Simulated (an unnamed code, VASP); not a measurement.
# WS2 (Tungstenite): VASP beside the unnamed code

Wanted: the spread between two codes on one cell, functional and k mesh. The cell is taken from a series of runs on this material, whose earlier steps may have relaxed, scaled, displaced or heated it; both programs get it as it stands.

Program: the unnamed code. Level of theory: plane waves, with VASP 6.6.1 beside it; PBEsol. Results are calculated unless marked as measured.

### Step 1. Starting point

Symmetry: P6_3/mmc, No. 194, hexagonal system. Conventional cell: a = 3.146 Å, b = 3.146 Å, c = 12.695 Å, α = 90.00°, β = 90.00°, γ = 120.00°. Nearest to W lie 6 S at 2.40 Å. Nearest to S lie 3 W at 2.40 Å. Farther neighbours and most contacts between anions are not listed.

### Step 2. VASP: relaxation of cell and atoms, PBEsol

The relaxed volume is the usual yardstick between codes: in a stiff, nearly cubic crystal its relative difference is about their pressure difference at one cell divided by the bulk modulus.

Lines of VASP's logs that name or quote its potential files are left out.

INCAR reads:

```
SYSTEM = WS2
PREC = Accurate
ENCUT = 600
EDIFF = 1E-07
NELM = 120
ISMEAR = 0
SIGMA = 0.01
LREAL = .FALSE.
ALGO = Normal
GGA = PS
NBANDS = 24
LASPH = .TRUE.
LORBIT = 11
LWAVE = .FALSE.
LCHARG = .FALSE.
ISIF = 3
IBRION = 2
NSW = 80
EDIFFG = -0.005
GGA_COMPAT = .FALSE.
NELMIN = 4
EFERMI = MIDGAP
KPAR = 2
```

POSCAR reads:

```
WS2
1.0
    3.1460110000      0.0000000000      0.0000000000
   -1.5730050000      2.7245250000      0.0000000000
    0.0000000000      0.0000000000     12.6946450000
W S
2 4
Direct
    0.3333331215      0.6666665608      0.2500000000
    0.6666664549      0.3333332274      0.7500000000
    0.3333331215      0.6666665608      0.6265119466
    0.6666664549      0.3333332274      0.1265119466
    0.3333331215      0.6666665608      0.8734880534
    0.6666664549      0.3333332274      0.3734880534
```

KPOINTS reads:

```
Automatic mesh
0
Gamma
9 9 2
0 0 0
```

PAW data sets: W and S (PBE family, release 64).

Started as:

```bash
> mpirun -np 2 vasp_std
```

Numbers of over 12 decimals in the logs are rounded to 6 here.

The program printed:

```text
[banner, memory and clock lines left out]
running    2 mpi-ranks, on    1 nodes
 distrk:  each k-point on    1 cores,    2 groups
 distr:  one band on    1 cores,    1 groups

 POSCAR found type information on POSCAR W S
 POSCAR found :  2 types and       6 ions
|                                                                             |
|               ----> ADVICE to this user running VASP <----                  |
|                                                                             |
|     You enforced a specific xc type in the INCAR file but a different       |
|     [... a line on the potential file left out ...]
|     I HOPE YOU KNOW WHAT YOU ARE DOING!                                     |
|                                                                             |

 LDA part: xc-table for (Slater+PW92), standard interpolation
 POSCAR, INCAR and KPOINTS ok, starting setup
 FFT: planning ... GRIDC
 FFT: planning ... GRID_SOFT
 FFT: planning ... GRID
 WAVECAR not read
 entering main loop
       N       E                     dE             d eps       ncg     rms          rms(c)
DAV:   1     0.212690268707E+03    0.21269E+03   -0.17777E+04  1152   0.149E+03
DAV:   2    -0.348512903841E+02   -0.24754E+03   -0.23860E+03  1528   0.306E+02
DAV:   3    -0.529107797810E+02   -0.18059E+02   -0.17904E+02  1536   0.784E+01
DAV:   4    -0.533265500803E+02   -0.41577E+00   -0.41468E+00  1632   0.129E+01
DAV:   5    -0.533349010507E+02   -0.83510E-02   -0.83464E-02  1520   0.174E+00    0.411E+01
DAV:   6    -0.511005193675E+02    0.22344E+01   -0.94948E+00  1720   0.155E+01    0.185E+01
DAV:   7    -0.508024852550E+02    0.29803E+00   -0.31730E+00  1568   0.101E+01    0.875E+00
DAV:   8    -0.506787226650E+02    0.12376E+00   -0.43805E-01  1568   0.430E+00    0.136E+00
DAV:   9    -0.506738110926E+02    0.49116E-02   -0.64753E-02  1600   0.140E+00    0.566E-01
DAV:  10    -0.506722046253E+02    0.16065E-02   -0.14249E-02  1600   0.691E-01    0.349E-01
DAV:  11    -0.506721660456E+02    0.38580E-04   -0.18348E-03  1592   0.255E-01    0.119E-01
DAV:  12    -0.506721472211E+02    0.18824E-04   -0.39081E-04  1592   0.129E-01    0.589E-02
DAV:  13    -0.506721509653E+02   -0.37442E-05   -0.36368E-05  1664   0.323E-02    0.136E-02
DAV:  14    -0.506721507889E+02    0.17637E-06   -0.24124E-06  1696   0.838E-03    0.524E-03
DAV:  15    -0.506721510033E+02   -0.21437E-06   -0.38171E-07  1464   0.395E-03    0.492E-03
DAV:  16    -0.506721510777E+02   -0.74428E-07   -0.68641E-08  1000   0.144E-03
   1 F= -.50672151E+02 E0= -.50672151E+02  d E =-.506722E+02
[...]
2 F= -.50671499E+02 E0= -.50671499E+02  d E =0.652251E-03
[...]
3 F= -.50672381E+02 E0= -.50672381E+02  d E =-.230023E-03
 curvature:  -0.17 expect dE=-0.240E-04 dE for cont linesearch -0.615E-07
 trial: gam= 0.12539 g(F)=  0.476E-04 g(S)=  0.977E-04 ort =-0.223E-04 (trialstep = 0.868E+00)
 search vector abs. value=  0.161E-03
 bond charge predicted
       N       E                     dE             d eps       ncg     rms          rms(c)
DAV:   1    -0.506725606996E+02   -0.17952E-03   -0.63447E-03  1160   0.438E-01    0.617E-02
DAV:   2    -0.506724502812E+02    0.11042E-03   -0.47819E-04  1456   0.130E-01    0.429E-02
DAV:   3    -0.506724362324E+02    0.14049E-04   -0.66851E-05  1424   0.516E-02    0.171E-02
DAV:   4    -0.506724269477E+02    0.92847E-05   -0.21184E-05  1536   0.227E-02    0.115E-02
DAV:   5    -0.506724256500E+02    0.12976E-05   -0.29129E-06  1600   0.911E-03    0.689E-03
DAV:   6    -0.506724255183E+02    0.13167E-06   -0.11040E-06  1384   0.608E-03    0.289E-03
DAV:   7    -0.506724255660E+02   -0.47706E-07   -0.10757E-07   808   0.194E-03
   4 F= -.50672426E+02 E0= -.50672426E+02  d E =-.444648E-04
 trial-energy change:   -0.000044  1 .order   -0.000046   -0.000124    0.000032
 step:   0.6813(harm=  0.6878)  dis= 0.00043  next Energy=   -50.672429 (dE=-0.480E-04)
 reached required accuracy - stopping structural energy minimisation
```

From OUTCAR (step 2):

```text
ion  position               nearest neighbor table
   1  0.333  0.667  0.250-   4 2.40   6 2.40   4 2.40   6 2.40   4 2.40   6 2.40
   2  0.667  0.333  0.750-   3 2.40   5 2.40   3 2.40   5 2.40   3 2.40   5 2.40
   3  0.333  0.667  0.627-   2 2.40   2 2.40   2 2.40
   4  0.667  0.333  0.127-   1 2.40   1 2.40   1 2.40
   5  0.333  0.667  0.873-   2 2.40   2 2.40   2 2.40
   6  0.667  0.333  0.373-   1 2.40   1 2.40   1 2.40

  LATTYP: Found a hexagonal cell.
 ALAT       =     3.1460110000
 C/A-ratio  =     4.0351559483

 Subroutine GETGRP returns: Found 24 space group operations
 (whereof 12 operations were pure point group operations)

The static configuration has the point symmetry D_3d.
 The point group associated with its full space group is D_6h.

 Found     24 irreducible k-points:

   k-points           NKPTS =     24   k-points in BZ     NKDIM =     24   number of bands    NBANDS=     24

   dimension x,y,z NGX =    28 NGY =   28 NGZ =  108
   dimension x,y,z NGXF=    56 NGYF=   56 NGZF=  216

   ENCUT  =  600.0 eV  44.10 Ry    6.64 a.u.   6.28  6.28 25.35*2*pi/ulx,y,z

   NELECT =      36.0000    total number of electrons

 k-points in reciprocal lattice and weights: Automatic mesh
   0.00000000  0.00000000  0.00000000       0.006
   0.11111111  0.00000000  0.00000000       0.037
   0.22222222  0.00000000  0.00000000       0.037
   0.33333333  0.00000000  0.00000000       0.037
   0.44444444  0.00000000  0.00000000       0.037
   0.11111111  0.11111111  0.00000000       0.037
   0.22222222  0.11111111  0.00000000       0.074
   0.33333333  0.11111111  0.00000000       0.074
   0.44444444  0.11111111  0.00000000       0.037
[...]
0.33333333  0.22222222  0.50000000       0.074
   0.33333333  0.33333333  0.50000000       0.012

 average (electrostatic) potential at core
       1 -39.8555       2 -39.8555       3 -86.0255       4 -86.0255       5 -86.0255
       6 -86.0255

 E-fermi :   6.5226

 k-point     1 :       0.0000    0.0000    0.0000
  band No.  band energies     occupation
    ...
     14       3.8712      2.00000
     15       3.8712      2.00000
     16       4.2894      2.00000
     17       4.7836      2.00000
     18       5.9067      2.00000
     19       8.4072      0.00000
     20       8.4072      0.00000
     21       8.4156      0.00000
     22       8.4156      0.00000
     23       8.5132      0.00000
    ...

 k-point     2 :       0.1111    0.0000    0.0000
  band No.  band energies     occupation
    ...
     14       3.5526      2.00000
     15       3.8573      2.00000
     16       4.5941      2.00000
     17       4.7977      2.00000
     18       5.5770      2.00000
     19       8.0227      0.00000
     20       8.2375      0.00000
     21       8.3143      0.00000
     22       8.3337      0.00000
     23       8.3491      0.00000
    ...

 k-point     3 :       0.2222    0.0000    0.0000
  band No.  band energies     occupation
    ...
     14       3.3271      2.00000
     15       3.5468      2.00000
     16       4.2514      2.00000
     17       4.5548      2.00000
     18       4.7128      2.00000
     19       7.3806      0.00000
     20       8.0056      0.00000
     21       8.1685      0.00000
     22       8.2398      0.00000
     23       8.3629      0.00000
    ...

  Total        0.0155936      0.0155936     -0.0190521      0.0000000      0.0000000      0.0000000
  in kB        0.2301025      0.2301025     -0.2811380      0.0000000      0.0000000      0.0000000
  external PRESSURE =       0.0596890 kB  Pullay stress =       0.0000000 kB

  energy-cutoff  :      600.00
  volume of cell :      108.58
      direct lattice vectors                 reciprocal lattice vectors
     3.142268594 -0.000000001 -0.000000000     0.318241414  0.183736738 -0.000000000
    -1.571133798  2.721283983  0.000000000     0.000000000  0.367473592 -0.000000000
    -0.000000000  0.000000000 12.697482861     0.000000000 -0.000000000  0.078755767

 POSITION                                       TOTAL-FORCE (eV/Angst)
 -----------------------------------------------------------------------------------
     -0.00000      1.81419      3.17437         0.000000      0.000000      0.000000
      1.57113      0.90709      9.52311         0.000000     -0.000000      0.000000
     -0.00000      1.81419      7.95491        -0.000000     -0.000000      0.003103
      1.57113      0.90709      1.60617         0.000000      0.000000      0.003103
     -0.00000      1.81419     11.09131        -0.000000      0.000000     -0.003103
      1.57113      0.90709      4.74257         0.000000     -0.000000     -0.003103
 -----------------------------------------------------------------------------------
    total drift:                                0.001045      0.000604     -0.000002

  FREE ENERGIE OF THE ION-ELECTRON SYSTEM (eV)
  ---------------------------------------------------
  free  energy   TOTEN  =       -50.6724255660 eV

  energy  without entropy=      -50.6724255660  energy(sigma->0) =      -50.67242557

 reached required accuracy - stopping structural energy minimisation

 total charge
# of ion       s       p       d       tot
------------------------------------------
    1        0.570   0.731   4.316   5.616
    2        0.570   0.731   4.316   5.616
    3        1.354   2.346   0.000   3.699
    4        1.354   2.346   0.000   3.699
    5        1.354   2.346   0.000   3.699
    6        1.354   2.346   0.000   3.699
--------------------------------------------------
tot          6.553  10.845   8.631  26.030

[... 3 further parts left out ...]
```

CONTCAR:

```
WS2
   1.00000000000000
     3.1422685939031019   -0.0000000006864077   -0.0000000000000000
    -1.5711337981407834    2.7212839831851419    0.0000000000000000
    -0.0000000000000000    0.0000000000000000   12.6974828607340910
  W               S
     2     4
Direct
     0.3333331214999973    0.6666665608000031    0.2500000000000000
     0.6666664549000032    0.3333332273999972    0.7500000000000000
     0.3333331214999973    0.6666665608000031    0.6264950158175824
     0.6666664549000032    0.3333332273999972    0.1264950158175824
     0.3333331214999973    0.6666665608000031    0.8735049841824176
     0.6666664549000032    0.3333332273999972    0.3735049841824176
```

This run has no spin polarisation, so a moment on W, if there is one, isn't seen. The data set W keeps the semicore shell frozen, which is cheaper and a little less accurate. The run keeps the 24 symmetry operations of its start, so it cannot find a distortion of lower symmetry.

(Continued in part 2 of 2.)

[Lines on the potential files, build, host, timing and source positions are cut from VASP's logs without a mark.]

[Logs are printed without paths, hosts, clocks, repeated set-up lines and the standing remarks that a program may print on its own settings, such as how far it seeks lower states.]

[Hosts, paths, dates, database ids (printed as entryN), source tags and the programs' standing remarks are cut or masked in the printed files.]

[VASP runs that did not converge can be left out without a line of their own.]
